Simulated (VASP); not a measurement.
# EuPPt3: structure and properties in VASP, part 2 of 6

Wanted: the relaxed cell of EuPPt3 and its properties. The start is a cell from a database of measured crystal structures.

VASP 6.6.1; PBEsol, DFT+U (Eu f 8 eV, Pt d 4.5 eV), spin-polarised from an antiferromagnetic start; plane waves and PAW (Pt, Eu, P).

So far: The structure; Relaxing cell and atoms (PBEsol + U).

## Step 2: Relaxing cell and atoms (PBEsol + U) (continued)

From OUTCAR (step 2):

```text
ion  position               nearest neighbor table
   1  0.750  0.250  0.500-   9 2.36  10 2.36   5 2.80   6 2.80   2 2.87   4 2.87   2 2.87   4 2.87
                             7 3.39   8 3.39   7 3.39   8 3.39
   2  0.750  0.750  0.500-   9 2.36  10 2.36   5 2.80   6 2.80   1 2.87   3 2.87   1 2.87   3 2.87
                             7 3.39   8 3.39   7 3.39   8 3.39
   3  0.250  0.750  0.500-   9 2.36  10 2.36   5 2.80   6 2.80   2 2.87   4 2.87   4 2.87   2 2.87
                             7 3.39   8 3.39   7 3.39   8 3.39
   4  0.250  0.250  0.500-   9 2.36  10 2.36   5 2.80   6 2.80   1 2.87   3 2.87   3 2.87   1 2.87
                             7 3.39   8 3.39   7 3.39   8 3.39
   5  0.500  0.000  0.855-   9 2.30   2 2.80   3 2.80   4 2.80   1 2.80   8 2.98   7 2.98   7 2.98
                             8 2.98   9 3.12
   6  0.000  0.500  0.145-  10 2.30   2 2.80   3 2.80   4 2.80   1 2.80   8 2.98   7 2.98   8 2.98
                             7 2.98  10 3.12
   7  0.500  0.500  0.000-   5 2.98   6 2.98   5 2.98   6 2.98   9 3.25   9 3.25  10 3.25  10 3.25
                             1 3.39   2 3.39   3 3.39   4 3.39   1 3.39   2 3.39   3 3.39   4 3.39
   8  0.000  0.000  0.000-   5 2.98   6 2.98   6 2.98   5 2.98   9 3.25  10 3.25  10 3.25   9 3.25
                             1 3.39   2 3.39   3 3.39   4 3.39   1 3.39   2 3.39   3 3.39   4 3.39
   9  0.500  0.000  0.279-   5 2.30   2 2.36   3 2.36   4 2.36   1 2.36   5 3.12   7 3.25   8 3.25
                             7 3.25   8 3.25
  10  0.000  0.500  0.721-   6 2.30   2 2.36   3 2.36   4 2.36   1 2.36   6 3.12   8 3.25   7 3.25
                             8 3.25   7 3.25

  LATTYP: Found a simple tetragonal cell.
 ALAT       =     5.7450700000
 C/A-ratio  =     0.9436577796

 Subroutine GETGRP returns: Found 16 space group operations
 (whereof  8 operations were pure point group operations)

The static configuration has the point symmetry D_2d.
 The point group associated with its full space group is D_4h.

 Found     18 irreducible k-points:

   k-points           NKPTS =     18   k-points in BZ     NKDIM =     18   number of bands    NBANDS=     69

   dimension x,y,z NGX =    40 NGY =   40 NGZ =   40
   dimension x,y,z NGXF=    80 NGYF=   80 NGZF=   80

   ENCUT  =  450.0 eV  33.07 Ry    5.75 a.u.   9.94  9.94  9.38*2*pi/ulx,y,z

   NELECT =     104.0000    total number of electrons

 k-points in reciprocal lattice and weights: Automatic mesh
   0.00000000  0.00000000  0.00000000       0.016
   0.25000000  0.00000000  0.00000000       0.062
   0.50000000  0.00000000  0.00000000       0.031
   0.25000000  0.25000000  0.00000000       0.062
   0.50000000  0.25000000  0.00000000       0.062
   0.50000000  0.50000000  0.00000000       0.016
   0.00000000  0.00000000  0.25000000       0.031
   0.25000000  0.00000000  0.25000000       0.125
   0.50000000  0.00000000  0.25000000       0.062
[...]
0.50000000  0.25000000  0.50000000       0.062
   0.50000000  0.50000000  0.50000000       0.016

atom =   1  type =  1  l = 2

 onsite density matrix

spin component  1

  0.8955 -0.0194 -0.0100 -0.0194  0.0000
 -0.0194  0.8679 -0.0048 -0.0399  0.0043
 -0.0100 -0.0048  0.8729 -0.0048  0.0000
 -0.0194 -0.0399 -0.0048  0.8679 -0.0043
  0.0000  0.0043  0.0000 -0.0043  0.8227

spin component  2

 occupancies and eigenvectors

  o =  0.8165  v = -0.3423 -0.6531 -0.1727 -0.6531 -0.0000  0.0000  0.0000  0.0000  0.0000  0.0000      0.0000  0.0000  0.0000  0.0000  0.0000  0.0000  0.0000  0.0000  0.0000  0.0000
  o =  0.8165  v =  0.0000  0.0000  0.0000  0.0000  0.0000 -0.3423 -0.6531 -0.1727 -0.6531 -0.0000      0.0000  0.0000  0.0000  0.0000  0.0000  0.0000  0.0000  0.0000  0.0000  0.0000
  o =  0.8222  v = -0.0000 -0.0503 -0.0000  0.0503  0.9975  0.0000  0.0000  0.0000  0.0000  0.0000      0.0000  0.0000  0.0000  0.0000  0.0000  0.0000  0.0000  0.0000  0.0000  0.0000
  o =  0.8222  v =  0.0000  0.0000  0.0000  0.0000  0.0000 -0.0000 -0.0503 -0.0000  0.0503  0.9975      0.0000  0.0000  0.0000  0.0000  0.0000  0.0000  0.0000  0.0000  0.0000  0.0000
  o =  0.8731  v =  0.0000  0.0000  0.0000  0.0000  0.0000 -0.1439  0.1649 -0.9617  0.1649 -0.0000      0.0000  0.0000  0.0000  0.0000  0.0000  0.0000  0.0000  0.0000  0.0000  0.0000
  o =  0.8731  v = -0.1439  0.1649 -0.9617  0.1649 -0.0000  0.0000  0.0000  0.0000  0.0000  0.0000      0.0000  0.0000  0.0000  0.0000  0.0000  0.0000  0.0000  0.0000  0.0000  0.0000
  o =  0.9068  v = -0.9285  0.2152  0.2127  0.2152  0.0000  0.0000  0.0000  0.0000  0.0000  0.0000      0.0000  0.0000  0.0000  0.0000  0.0000  0.0000  0.0000  0.0000  0.0000  0.0000
  o =  0.9068  v =  0.0000  0.0000  0.0000  0.0000  0.0000 -0.9285  0.2152  0.2127  0.2152  0.0000      0.0000  0.0000  0.0000  0.0000  0.0000  0.0000  0.0000  0.0000  0.0000  0.0000
  o =  0.9082  v =  0.0000  0.0000  0.0000  0.0000  0.0000  0.0000  0.7053 -0.0000 -0.7053  0.0711      0.0000  0.0000  0.0000  0.0000  0.0000  0.0000  0.0000  0.0000  0.0000  0.0000
  o =  0.9082  v =  0.0000  0.7053 -0.0000 -0.7053  0.0711  0.0000  0.0000  0.0000  0.0000  0.0000      0.0000  0.0000  0.0000  0.0000  0.0000  0.0000  0.0000  0.0000  0.0000  0.0000

atom =   2  type =  1  l = 2

 onsite density matrix

spin component  1

  0.8955 -0.0194  0.0100  0.0194  0.0000
 -0.0194  0.8679  0.0048  0.0399 -0.0043
  0.0100  0.0048  0.8729 -0.0048 -0.0000
  0.0194  0.0399 -0.0048  0.8679 -0.0043
  0.0000 -0.0043 -0.0000 -0.0043  0.8227

spin component  2

 occupancies and eigenvectors

  o =  0.8165  v = -0.3423 -0.6531  0.1727  0.6531 -0.0000  0.0000  0.0000  0.0000  0.0000  0.0000      0.0000  0.0000  0.0000  0.0000  0.0000  0.0000  0.0000  0.0000  0.0000  0.0000
  o =  0.8165  v =  0.0000  0.0000  0.0000  0.0000  0.0000 -0.3423 -0.6531  0.1727  0.6531 -0.0000      0.0000  0.0000  0.0000  0.0000  0.0000  0.0000  0.0000  0.0000  0.0000  0.0000
  o =  0.8222  v = -0.0000  0.0503  0.0000  0.0503  0.9975  0.0000  0.0000  0.0000  0.0000  0.0000      0.0000  0.0000  0.0000  0.0000  0.0000  0.0000  0.0000  0.0000  0.0000  0.0000
  o =  0.8222  v =  0.0000  0.0000  0.0000  0.0000  0.0000 -0.0000  0.0503  0.0000  0.0503  0.9975      0.0000  0.0000  0.0000  0.0000  0.0000  0.0000  0.0000  0.0000  0.0000  0.0000
  o =  0.8731  v =  0.0000  0.0000  0.0000  0.0000  0.0000 -0.1439  0.1649  0.9617 -0.1649 -0.0000      0.0000  0.0000  0.0000  0.0000  0.0000  0.0000  0.0000  0.0000  0.0000  0.0000
  o =  0.8731  v = -0.1439  0.1649  0.9617 -0.1649 -0.0000  0.0000  0.0000  0.0000  0.0000  0.0000      0.0000  0.0000  0.0000  0.0000  0.0000  0.0000  0.0000  0.0000  0.0000  0.0000
[...]
o =  0.9730  v =  0.0000  0.0000  0.0000  0.0000  0.0000  0.0000  0.0000 -0.6644 -0.0000 -0.7474 -0.0000  0.0000 -0.0000 -0.0000      0.0000  0.0000  0.0000  0.0000  0.0000  0.0000  0.0000  0.0000  0.0000  0.0000  0.0000  0.0000  0.0000  0.0000
  o =  0.9730  v =  0.0000  0.0000  0.0000  0.0000  0.0000  0.0000  0.0000  0.0000  0.0000  0.0000  0.0000  0.7474  0.0000 -0.6644      0.0000  0.0000  0.0000  0.0000  0.0000  0.0000  0.0000  0.0000  0.0000  0.0000  0.0000  0.0000  0.0000  0.0000
  o =  0.9766  v =  0.0000  0.0000  0.0000  0.0000  0.0000  0.0000  0.0000 -0.0000  0.0000  0.0000 -0.0000 -0.0000 -1.0000 -0.0000      0.0000  0.0000  0.0000  0.0000  0.0000  0.0000  0.0000  0.0000  0.0000  0.0000  0.0000  0.0000  0.0000  0.0000
  o =  0.9767  v =  0.0000  0.0000  0.0000  0.0000  0.0000  0.0000  0.0000 -0.0000  0.0000  0.0000  0.0000  0.6644 -0.0000  0.7474      0.0000  0.0000  0.0000  0.0000  0.0000  0.0000  0.0000  0.0000  0.0000  0.0000  0.0000  0.0000  0.0000  0.0000
  o =  0.9767  v =  0.0000  0.0000  0.0000  0.0000  0.0000  0.0000  0.0000  0.7474 -0.0000 -0.6644 -0.0000  0.0000 -0.0000  0.0000      0.0000  0.0000  0.0000  0.0000  0.0000  0.0000  0.0000  0.0000  0.0000  0.0000  0.0000  0.0000  0.0000  0.0000
  o =  0.9770  v =  0.0000  0.0000  0.0000  0.0000  0.0000  0.0000  0.0000 -0.0000  0.0000  0.0000 -1.0000  0.0000  0.0000  0.0000      0.0000  0.0000  0.0000  0.0000  0.0000  0.0000  0.0000  0.0000  0.0000  0.0000  0.0000  0.0000  0.0000  0.0000

 average (electrostatic) potential at core
       1 -64.9885       2 -64.9885       3 -64.9885       4 -64.9885       5 -64.6565
       6 -64.6565       7 -31.8143       8 -31.8143       9 -81.3614      10 -81.3614

 E-fermi :   7.9999

 spin component 1
 k-point     1 :       0.0000    0.0000    0.0000
  band No.  band energies     occupation
    ...
     49       6.9018      1.00000
     50       6.9461      1.00000
     51       6.9461      1.00000
     52       7.3749      1.00000
     53       7.6427      0.99921
     54       8.5565      0.00001
     55       8.5565      0.00001
     56      10.3470      0.00000
     57      10.3470      0.00000
     58      10.5509      0.00000
    ...

 k-point     2 :       0.2500    0.0000    0.0000
  band No.  band energies     occupation
    ...
     49       6.9018      1.00000
     50       6.9658      1.00000
     51       7.0884      1.00000
     52       7.5633      0.99984
     53       7.5722      0.99981
     54       8.5183      0.00003
     55       9.6550      0.00000
     56       9.9105      0.00000
     57       9.9450      0.00000
     58      10.8996      0.00000
    ...

 k-point     3 :       0.5000    0.0000    0.0000
  band No.  band energies     occupation
    ...
     47       6.8552      1.00000
     48       6.8627      1.00000
     49       6.8761      1.00000
     50       7.0142      1.00000
     51       7.2804      1.00000
     52       8.2715      0.00436
     53       8.2875      0.00317
     54       8.5257      0.00003
     55       8.5864      0.00001
     56      10.0473      0.00000
    ...

 k-point     4 :       0.2500    0.2500    0.0000
  band No.  band energies     occupation
    ...
     49       6.9777      1.00000
     50       7.0194      1.00000
     51       7.1975      1.00000
     52       7.2789      1.00000
     53       7.5630      0.99984
     54       8.6875      0.00000
     55       8.6913      0.00000
     56      10.6275      0.00000
     57      10.6430      0.00000
     58      11.1159      0.00000
    ...

 k-point     5 :       0.5000    0.2500    0.0000
  band No.  band energies     occupation
    ...
     49       6.9303      1.00000
     50       7.2400      1.00000
     51       7.3844      1.00000
     52       7.7072      0.99714
     53       7.7092      0.99702
     54       8.4485      0.00013
     55       8.4901      0.00006
     56      10.6716      0.00000
     57      10.9721      0.00000
     58      11.1308      0.00000
    ...

 k-point     6 :       0.5000    0.5000    0.0000
  band No.  band energies     occupation
    ...
     49       6.8826      1.00000
     50       7.4517      0.99998
     51       7.4517      0.99998
     52       7.8196      0.97358
     53       7.8515      0.95111
     54       8.3037      0.00229
     55       8.3037      0.00229
     56      10.8907      0.00000
     57      11.0026      0.00000
     58      11.0470      0.00000
    ...

  Total       -0.0216532     -0.0216532      0.0366798      0.0000000     -0.0000000      0.0000000
  in kB       -0.2011413     -0.2011413      0.3407267      0.0000000     -0.0000000      0.0000000
  external PRESSURE =      -0.0205186 kB  Pullay stress =       0.0000000 kB

  energy-cutoff  :      450.00
  volume of cell :      172.48
      direct lattice vectors                 reciprocal lattice vectors
     5.706099026  0.000000000  0.000000000     0.175251077  0.000000000  0.000000000
     0.000000000  5.706099026 -0.000000000     0.000000000  0.175251077 -0.000000000
     0.000000000  0.000000000  5.297283278     0.000000000  0.000000000  0.188776010

 POSITION                                       TOTAL-FORCE (eV/Angst)
 -----------------------------------------------------------------------------------
      4.27957      1.42652      2.64864         0.000000     -0.000000      0.000000
      4.27957      4.27957      2.64864        -0.000000      0.000000      0.000000
      1.42652      4.27957      2.64864         0.000000     -0.000000      0.000000
      1.42652      1.42652      2.64864         0.000000     -0.000000      0.000000
      2.85305      0.00000      4.55832        -0.000000      0.000000      0.005225
      0.00000      2.85305      0.73897        -0.000000     -0.000000     -0.005225
      2.85305      2.85305      0.00000        -0.000000      0.000000      0.000000
      0.00000      0.00000      0.00000        -0.000000     -0.000000      0.000000
      2.85305      0.00000      1.46592        -0.000000     -0.000000     -0.000529
      0.00000      2.85305      3.83136        -0.000000      0.000000      0.000529
 -----------------------------------------------------------------------------------
    total drift:                                0.000000     -0.000000     -0.000000

  FREE ENERGIE OF THE ION-ELECTRON SYSTEM (eV)
  ---------------------------------------------------
  free  energy   TOTEN  =       -66.0003933787 eV

  energy  without entropy=      -65.9845505888  energy(sigma->0) =      -65.99247198

 reached required accuracy - stopping structural energy minimisation

 total charge
# of ion       s       p       d       f       tot
--------------------------------------------------
    1        0.638   0.548   8.586   0.000   9.772
    2        0.638   0.548   8.586   0.000   9.772
    3        0.638   0.548   8.586   0.000   9.772
    4        0.638   0.548   8.586   0.000   9.772
    5        0.743   0.462   8.731   0.000   9.937
    6        0.743   0.462   8.731   0.000   9.937
    7        2.038   5.755   0.312   6.831  14.937
    8        2.038   5.755   0.312   6.831  14.937
    9        0.995   1.440   0.000   0.000   2.434
   10        0.995   1.440   0.000   0.000   2.434
--------------------------------------------------
tot         10.102  17.507  52.431  13.663  93.703

 magnetization (x)
# of ion       s       p       d       f       tot
--------------------------------------------------
    1        0.000   0.000   0.000   0.000   0.000
    2        0.000   0.000   0.000   0.000   0.000
    3        0.000   0.000   0.000   0.000   0.000
    4        0.000   0.000   0.000   0.000   0.000
    5        0.000   0.000   0.000   0.000   0.000
    6        0.000   0.000   0.000   0.000   0.000
    7       -0.010  -0.100   0.046   6.803   6.738
    8        0.010   0.100  -0.046  -6.803  -6.738
    9        0.000   0.000   0.000   0.000   0.000
   10        0.000   0.000   0.000   0.000   0.000
--------------------------------------------------
tot          0.000   0.000   0.000   0.000   0.000

[... 1 further part left out ...]
```

The magnetic state follows from one typed start and may not be the lowest. The k-mesh is coarse for a metal. A U on the itinerant d states of such a compound is hard to justify; it moves the bands at the Fermi level and favours large moments. The PAW data sets were made with PBE, which is usual practice but a small mismatch for other functionals. The run keeps the 16 symmetry operations of its start, so it cannot find a distortion of lower symmetry.

Relaxation path:

```
step  energy less that of the first step (eV)  largest force (eV/Å)  pressure (GPa)  volume (Å³)
   1                                   0.0000                0.7455           -5.56       178.94
   2                                   0.1104                0.5040           10.04       163.32
   3                                  -0.1587                0.3521            0.49       171.84
   4                                  -0.1588                0.3424            0.62       171.70
   5                                  -0.1660                0.2954            0.02       172.41
   6                                  -0.1693                0.0593            0.20       172.15
   7                                  -0.1696                0.0362           -0.26       172.61
   8                                  -0.1697                0.0398           -0.07       172.49
   9                                  -0.1697                0.0384           -0.03       172.50
  10                                  -0.1697                0.0361            0.02       172.55
  11                                  -0.1697                0.0343           -0.02       172.58
  12                                  -0.1697                0.0356           -0.09       172.59
  13                                  -0.1700                0.0237           -0.16       172.60
  14                                  -0.1701                0.0114           -0.11       172.61
  15                                  -0.1700                0.0050            0.23       172.31
  16                                  -0.1701                0.0052            0.00       172.48
```

```csv
"conventional cell, symmetrised",before,after,change
a (Å),5.745,5.706,-0.7 %
b (Å),5.745,5.706,-0.7 %
c (Å),5.421,5.297,-2.3 %
volume (Å³/atom),17.89,17.25,-3.6 %
```

The atoms that moved most (Å, as changes of fractional coordinates times the final cell):

| atom | dx | dy | dz | length |
| --- | --- | --- | --- | --- |
| Pt5 | 0.000 | 0.000 | 0.030 | 0.030 |
| Pt6 | 0.000 | 0.000 | -0.030 | 0.030 |
| P10 | 0.000 | 0.000 | 0.011 | 0.011 |
| P9 | 0.000 | 0.000 | -0.011 | 0.011 |

Final coordinates:

```
Pt Eu P
1.0
     5.70610    0.00000    0.00000
     0.00000    5.70610    0.00000
     0.00000    0.00000    5.29728
Pt Eu P
6 2 2
Direct
  0.75000 0.25000 0.50000
  0.75000 0.75000 0.50000
  0.25000 0.75000 0.50000
  0.25000 0.25000 0.50000
  0.50000 0.00000 0.86050
  0.00000 0.50000 0.13950
  0.50000 0.50000 0.00000
  0.00000 0.00000 0.00000
  0.50000 0.00000 0.27673
  0.00000 0.50000 0.72327
```

This step gave:

* electrons: 104
* bands: 69
* irreducible k-points: 18
* symmetry operations: 16
* free energy (TOTEN): -66.0004 eV
* energy at zero smearing: -65.9925 eV
* Fermi energy: 8.000 eV
* pressure: -0.002052 GPa
* metallic: yes
* SCF cycles over all ionic steps: 190

Spin moment in the PAW sphere by atom:

| atom | spin moment in the PAW sphere (μB) |
| --- | --- |
| Pt1 | 0.00 |
| Pt2 | 0.00 |
| Pt3 | 0.00 |
| Pt4 | 0.00 |
| Pt5 | 0.00 |
| Pt6 | 0.00 |
| Eu7 | 6.74 |
| Eu8 | -6.74 |
| P9 | 0.00 |
| P10 | 0.00 |

It ends with a largest force of 0.005 eV/Å and a pressure of 0.00 GPa. The volume lies -3.6 % from that of the database's start, which holds the thermal and zero-point expansion of its experiment.

Measured cost of this study's runs, whether or not they are used above (VASP, PBEsol+U, spin-polarised, EuPPt3, 10 atoms, cutoff 450 eV), all on 4 MPI ranks of AMD EPYC 7R43 (Zen 3), shared host:

| run | k-mesh | runs | wall time |
| --- | --- | --- | --- |
| cell relaxation | 4×4×4 | 2 | 3.1 to 31 min each |
| SCF | 4×4×4 | 1 | 4.6 min |
| SCF and bands | 4×4×4 | 1 | 28 min |
| SCF and DOS | 6×6×6 | 1 | 8.5 min |

(Continued in part 3 of 6.)

[Lines on the potential files, build, host, timing and source positions are cut from VASP's logs without a mark.]

[Logs are printed without paths, hosts, clocks, repeated set-up lines and the standing remarks that a program may print on its own settings, such as how far it seeks lower states.]

[Hosts, paths, dates, database ids (printed as entryN), source tags and the programs' standing remarks are cut or masked in the printed files.]

[A measured line is paired with the nearest computed mode of its activity, which favours agreement.]

[In band tables of VASP the shares of atoms and orbitals are scaled to a sum of 1 inside the atoms' spheres.]
